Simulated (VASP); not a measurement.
# RbSbO3 (Pm-3m) in VASP: notebook

RbSbO3 is run at these levels: r2SCAN; tasks: relaxation of cell and atoms.

Program: VASP 6.6.1. These are calculated values, not measurements. Logs are shortened: lines on timing, memory, paths and dates and some standing lists are left out, and cuts for length are marked.

## (1) The cell of the first run

Symmetry: Pm-3m, No. 221, cubic system. Conventional cell: a = 4.091 Å, b = 4.091 Å, c = 4.091 Å, α = 90.00°, β = 90.00°, γ = 90.00°. Rb (site symmetry m-3m) has 12 O at 2.89 Å and 8 Sb at 3.54 Å within 3.8 Å. Sb (site symmetry m-3m) has 6 O at 2.05 Å within 2.7 Å. Within 2.7 Å of O (site symmetry 4/mmm) lie 2 Sb at 2.05 Å.

## (2) Relaxation of cell and atoms, r2SCAN, target pressure 2 GPa, at which the enthalpy is minimised

The input, POSCAR:

```
RbSbO3
1.0
    4.0905400000      0.0000000000      0.0000000000
    0.0000000000      4.0905400000      0.0000000000
    0.0000000000      0.0000000000      4.0905400000
Rb Sb O
1 1 3
Direct
    0.0000000000      0.0000000000      0.0000000000
    0.5000000000      0.5000000000      0.5000000000
    0.5000000000      0.5000000000      0.0000000000
    0.5000000000      0.0000000000      0.5000000000
    0.0000000000      0.5000000000      0.5000000000
```

The input, INCAR.step1:

```
SYSTEM = RbSbO3
ALGO = Normal
EDIFF = 1E-4
ENCUT = 600
GGA = PE
ISMEAR = -1
LASPH = .True.
LCHARG = .False.
LREAL = .False.
LWAVE = .True.
NELM = 60
PREC = Accurate
SIGMA = 0.1
```

The input, INCAR.step2:

```
SYSTEM = RbSbO3
ALGO = Normal
EDIFF = 1E-6
EDIFFG = -0.01
ENCUT = 600
IBRION = 2
ISIF = 3
ISMEAR = -1
ISTART = 1
LASPH = .True.
LCHARG = .False.
LMIXTAU = .True.
LREAL = .False.
LWAVE = .False.
METAGGA = R2SCAN
NELM = 60
NSW = 80
PREC = Accurate
PSTRESS = 20.0
SIGMA = 0.1
```

The input, KPOINTS:

```
k-points
0
Gamma
  4 4 4
  0 0 0
```

Potentials or basis: VASP PAW PBE potentials, release 64 (Rb_sv, Sb, O).

The run is started by

```
$ cat potpaw_PBE.64/Rb_sv/POTCAR potpaw_PBE.64/Sb/POTCAR potpaw_PBE.64/O/POTCAR > POTCAR
$ cp INCAR.step1 INCAR
$ mpirun -np 1 vasp_std > vasp.out
$ cp INCAR.step2 INCAR
$ mpirun -np 1 vasp_std > vasp.out
```

OUTCAR:

```text
SYSTEM = RbSbO3
   EDIFF = 1E-6
   EDIFFG = -0.01
   ENCUT = 600
   IBRION = 2
   ISIF = 3
   ISMEAR = -1
   ISTART = 1
   LASPH = .True.
   LREAL = .False.
   METAGGA = R2SCAN
   NELM = 60
   NSW = 80
   PREC = Accurate
   PSTRESS = 20.0

 ion  position               nearest neighbor table
   1  0.000  0.000  0.000-   3 2.89   4 2.89   5 2.89   4 2.89   5 2.89   3 2.89   5 2.89   5 2.89
                             3 2.89   4 2.89   4 2.89   3 2.89   2 3.54   2 3.54   2 3.54   2 3.54
   2  0.500  0.500  0.500-   3 2.05   4 2.05   5 2.05   3 2.05   4 2.05   5 2.05   1 3.54   1 3.54
                             1 3.54   1 3.54   1 3.54   1 3.54   1 3.54   1 3.54
   3  0.500  0.500  0.000-   2 2.05   2 2.05   1 2.89   1 2.89   1 2.89   1 2.89
   4  0.500  0.000  0.500-   2 2.05   2 2.05   1 2.89   1 2.89   1 2.89   1 2.89
   5  0.000  0.500  0.500-   2 2.05   2 2.05   1 2.89   1 2.89   1 2.89   1 2.89

  LATTYP: Found a simple cubic cell.
 ALAT       =     4.0905400000

  Lattice vectors:

 A1 = (   4.0905400000,   0.0000000000,   0.0000000000)
 A2 = (   0.0000000000,   4.0905400000,   0.0000000000)
 A3 = (   0.0000000000,   0.0000000000,   4.0905400000)

Analysis of symmetry for initial positions (statically):
=====================================================================
 Subroutine PRICEL returns:
 Original cell was already a primitive cell.

 Routine SETGRP: Setting up the symmetry group for a
 simple cubic supercell.

 Subroutine GETGRP returns: Found 48 space group operations
 (whereof 48 operations were pure point group operations)
 out of a pool of 48 trial point group operations.

The static configuration has the point symmetry O_h .

Analysis of symmetry for dynamics (positions and initial velocities):
=====================================================================
 Subroutine PRICEL returns:
 Original cell was already a primitive cell.

 Routine SETGRP: Setting up the symmetry group for a
 simple cubic supercell.

 Subroutine GETGRP returns: Found 48 space group operations
 (whereof 48 operations were pure point group operations)
 out of a pool of 48 trial point group operations.

The dynamic configuration has the point symmetry O_h .

 Subroutine INISYM returns: Found 48 space group operations
 (whereof 48 operations are pure point group operations),
 and found     1 'primitive' translations

----------------------------------------------------------------------------------------

                                     Primitive cell

  volume of cell :      68.4450

  direct lattice vectors                    reciprocal lattice vectors
     4.090540000  0.000000000  0.000000000     0.244466501  0.000000000  0.000000000
     0.000000000  4.090540000  0.000000000     0.000000000  0.244466501  0.000000000
     0.000000000  0.000000000  4.090540000     0.000000000  0.000000000  0.244466501

  length of vectors
     4.090540000  4.090540000  4.090540000     0.244466501  0.244466501  0.244466501

  position of ions in fractional coordinates (direct lattice)
     0.000000000  0.000000000  0.000000000
     0.500000000  0.500000000  0.500000000
     0.500000000  0.500000000  0.000000000
     0.500000000  0.000000000  0.500000000
     0.000000000  0.500000000  0.500000000

  ion indices of the primitive-cell ions
   primitive index   ion index
                 1           1
                 2           2
                 3           3
                 4           4
                 5           5

----------------------------------------------------------------------------------------

 KPOINTS: k-points

Automatic generation of k-mesh.
 Grid dimensions read from file:
 generate k-points for:    4    4    4

 Generating k-lattice:

  Cartesian coordinates                     Fractional coordinates (reciprocal lattice)
     0.061116625  0.000000000  0.000000000     0.250000000  0.000000000  0.000000000
     0.000000000  0.061116625  0.000000000     0.000000000  0.250000000  0.000000000
     0.000000000  0.000000000  0.061116625     0.000000000  0.000000000  0.250000000

  Length of vectors
     0.061116625  0.061116625  0.061116625

  Shift w.r.t. Gamma in fractional coordinates (k-lattice)
     0.000000000  0.000000000  0.000000000

 Subroutine IBZKPT returns following result:
 ===========================================

 Found     10 irreducible k-points:

 Following reciprocal coordinates:
            Coordinates               Weight
  0.000000  0.000000  0.000000      1.000000
  0.250000  0.000000  0.000000      6.000000
  0.500000  0.000000  0.000000      3.000000
  0.250000  0.250000  0.000000     12.000000
  0.500000  0.250000  0.000000     12.000000
  0.500000  0.500000  0.000000      3.000000
  0.250000  0.250000  0.250000      8.000000
  0.500000  0.250000  0.250000     12.000000
  0.500000  0.500000  0.250000      6.000000
  0.500000  0.500000  0.500000      1.000000
   k-points           NKPTS =     10   k-points in BZ     NKDIM =     10   number of bands    NBANDS=     20
   number of dos      NEDOS =    301   number of ions     NIONS =      5
   total plane-waves  NPLWV =  46656
   dimension x,y,z NGX =    36 NGY =   36 NGZ =   36
   dimension x,y,z NGXF=    72 NGYF=   72 NGZF=   72
   ions per type =               1   1   3
   NGX,Y,Z   is equivalent  to a cutoff of  14.63, 14.63, 14.63 a.u.
   NGXF,Y,Z  is equivalent  to a cutoff of  29.26, 29.26, 29.26 a.u.
 SYSTEM =  RbSbO3
   PREC   = accura    normal or accurate (medium, high low for compatibility)
   ISTART =      1    job   : 0-new  1-cont  2-samecut
   ICHARG =      0    charge: 1-file 2-atom 10-const
   ISPIN  =      1    spin polarized calculation?
   LNONCOLLINEAR =      F non collinear calculations
   LSORBIT =      F    spin-orbit coupling
   LASPH  =      T    aspherical Exc in radial PAW
   ENCUT  =  600.0 eV  44.10 Ry    6.64 a.u.   8.17  8.17  8.17*2*pi/ulx,y,z
   NELM   =     60;   NELMIN=  2; NELMDL=  0     # of ELM steps
   EDIFF  = 0.1E-05   stopping-criterion for ELM
   LREAL  =      F    real-space projection
   EDIFFG = -.1E-01   stopping-criterion for IOM
   NSW    =     80    number of steps for IOM
   IBRION =      2    ionic relax: 0-MD 1-quasi-New 2-CG
   NFREE  =      1    steps in history (QN), initial steepest desc. (CG)
   ISIF   =      3    stress and relaxation
   ISYM   =      2    0-nonsym 1-usesym 2-fastsym
   POTIM  = 0.5000    time-step for ionic-motion
   TEBEG  =    0.0;   TEEND  =   0.0 temperature during run
   PSTRESS=   20.0 pullay stress
   NELECT =      32.0000    total number of electrons
   NUPDOWN=      -1.0000    fix difference up-down
   EMIN   =  10.00;   EMAX   =-10.00  energy-range for DOS
   EFERMI =   0.00;   METHOD = LEGACY
   ISMEAR =    -1;   SIGMA  =   0.10  broadening in eV -4-tet -1-fermi 0-gaus
   EFERMI_NEDOS =   21; number of points for ismear=-14 and -15
   IALGO  =     38    algorithm
   IMIX   =      4    mixing-type and parameters
     AMIX     =   0.40;   BMIX     =  1.00
     AMIX_MAG =   1.60;   BMIX_MAG =  1.00
  volume/ion in A,a.u.               =      13.69        92.38
  Fermi-wavevector in a.u.,A,eV,Ry     =   1.270606  2.401097 21.965779  1.614439
  Thomas-Fermi vector in A             =   2.403584
   LORBIT       =      0    0 simple, 1 ext, 2 COOP (PROOUT), +10 PAW based schemes
   METAGGA = R2SCAN    functional components
   LHFCALC =     F    Hartree Fock is set to
   AEXX    =    0.0000 exact exchange contribution
   IVDW    =     0    specifies the selected vdW correction
   LEPSILON=     F    determine dielectric tensor
   LRPA    =     F    only Hartree local field effects (RPA)
 conjugate gradient relaxation of ions
 non-spin polarized calculation
  energy-cutoff  :      600.00
  volume of cell :       68.45
 maximum number of plane-waves:      2301
 NGX is ok and might be reduce to    36
   NGX = 17   NGY = 17   NGZ = 17

--------------------------------------- Ionic step        1  -------------------------------------------

 number of electron      31.9999988 magnetization

 Free energy of the ion-electron system (eV)
  ---------------------------------------------------
  ext. energy  EPLUGINS =         0.00000000
  ---------------------------------------------------
  free energy    TOTEN  =       -65.59903071 eV

  energy without entropy =      -65.58710344  energy(sigma->0) =      -65.59306708

------------------------ aborting loop because EDIFF is reached ----------------------------------------

  FORCE on cell =-STRESS in cart. coord.  units (eV):
  Direction    XX          YY          ZZ          XY          YZ          ZX
  --------------------------------------------------------------------------------------
  -------------------------------------------------------------------------------------
  Total       -2.8906416     -2.8906416     -2.8906416      0.0000000      0.0000000      0.0000000
  in kB      -67.6648155    -67.6648155    -67.6648155      0.0000000      0.0000000      0.0000000
  external PRESSURE =     -87.6648155 kB  Pullay stress =      20.0000000 kB

 VOLUME and BASIS-vectors are now :
 -----------------------------------------------------------------------------
  energy-cutoff  :      600.00
  volume of cell :       68.45
      direct lattice vectors                 reciprocal lattice vectors
     4.090540000  0.000000000  0.000000000     0.244466501  0.000000000  0.000000000
     0.000000000  4.090540000  0.000000000     0.000000000  0.244466501  0.000000000
     0.000000000  0.000000000  4.090540000     0.000000000  0.000000000  0.244466501
[... 52 lines left out ...]
  FREE ENERGIE OF THE ION-ELECTRON SYSTEM (eV)
  ---------------------------------------------------
  free  energy   TOTEN  =       -65.5376487680 eV

  energy  without entropy=      -65.5262174416  energy(sigma->0) =      -65.53193310

  enthalpy is  TOTEN    =       -64.7725612390 eV   P V=        0.7650875289

--------------------------------------- Ionic step        3  -------------------------------------------

 number of electron      32.0000000 magnetization

 Free energy of the ion-electron system (eV)
  ---------------------------------------------------
  ext. energy  EPLUGINS =         0.00000000
  ---------------------------------------------------
  free energy    TOTEN  =       -65.66688645 eV

  energy without entropy =      -65.65536684  energy(sigma->0) =      -65.66112665

 E-fermi :   3.9394     XC(G=0): -11.5368

 val. band max:        3.7151137810   @ k =   0.5000   0.5000   0.5000
 cond. band min:       5.2458516358   @ k =   0.2500   0.0000   0.0000
 fundamental gap:      1.5307378548
 Fermi energy:         3.9393888799

 k-point     1 :       0.0000    0.0000    0.0000
  band No.  band energies     occupation
      1     -20.5358      2.00000
      2     -16.0197      2.00000
      3     -13.3605      2.00000
      4     -13.3605      2.00000
      5      -4.5634      2.00000
      6      -4.5634      2.00000
[... 12 lines left out ...]
     19      12.3091      0.00000
     20      13.0892      0.00000
[... 227 lines left out ...]
 POSITION                                       TOTAL-FORCE (eV/Angst)
 -----------------------------------------------------------------------------------
      0.00000      0.00000      0.00000        -0.000000      0.000000      0.000000
      2.00461      2.00461      2.00461        -0.000000      0.000000      0.000000
      2.00461      2.00461     -0.00000         0.000000      0.000000      0.000000
      2.00461      0.00000      2.00461        -0.000000      0.000000      0.000000
      0.00000      2.00461      2.00461         0.000000      0.000000      0.000000
 -----------------------------------------------------------------------------------
    total drift:                                0.000000      0.000000      0.000000

  FREE ENERGIE OF THE ION-ELECTRON SYSTEM (eV)
  ---------------------------------------------------
  free  energy   TOTEN  =       -65.6668864539 eV

  energy  without entropy=      -65.6553668411  energy(sigma->0) =      -65.66112665

  enthalpy is  TOTEN    =       -64.8624360077 eV   P V=        0.8044504462

 reached required accuracy - stopping structural energy minimisation
```

Wall time 2.2 min (1 thread of Intel Xeon Platinum 8488C (Sapphire Rapids), shared host); peak memory 0.24 GiB.

Results:

```yaml
Free_energy: -65.6669 eV
Relaxed_volume: 12.89 Å³/atom
Relaxed_cell: a = 4.009 Å, b = 4.009 Å, c = 4.009 Å, α = 90.00°, β = 90.00°, γ = 90.00°
Space_group_after_relaxing_to_0.05_Å: Pm-3m (No. 221)
Energy_change_on_relaxing_the_enthalpy_is_what_falls: -13.6 meV/atom
Ionic_steps: 3
Pressure_after_relaxing: 1.9 GPa
Band_gap_on_the_k_mesh: zero (band 16 reaches 3.72 eV, above the bottom of band 17 at 3.00 eV)
```

Step by step:
```csv
step,energy change (eV),largest force (eV/Å),pressure (GPa),volume (Å³)
1,0.0000,0.0000,-6.77,68.45
2,0.0614,0.0000,11.70,61.29
3,-0.0679,0.0000,1.94,64.44
```

Final structure:
```xyz
5
Lattice="4.0092 0.0000 0.0000 0.0000 4.0092 0.0000 0.0000 0.0000 4.0092" Properties=species:S:1:pos:R:3 pbc="T T T"
Rb    0.0000    0.0000    0.0000
Sb    2.0046    2.0046    2.0046
O     2.0046    2.0046    0.0000
O     2.0046    0.0000    2.0046
O     0.0000    2.0046    2.0046
```

Caveat: the k points lie up to 0.39 Å⁻¹ apart in the final cell; the cell is relaxed towards a set pressure, so the enthalpy falls and the energy may rise; the PAW data sets were made with another functional, which shifts forces and pressure a little; spin-orbit coupling is left out, which moves the levels of the heavy elements.

(Continued in part 2 of 2.)
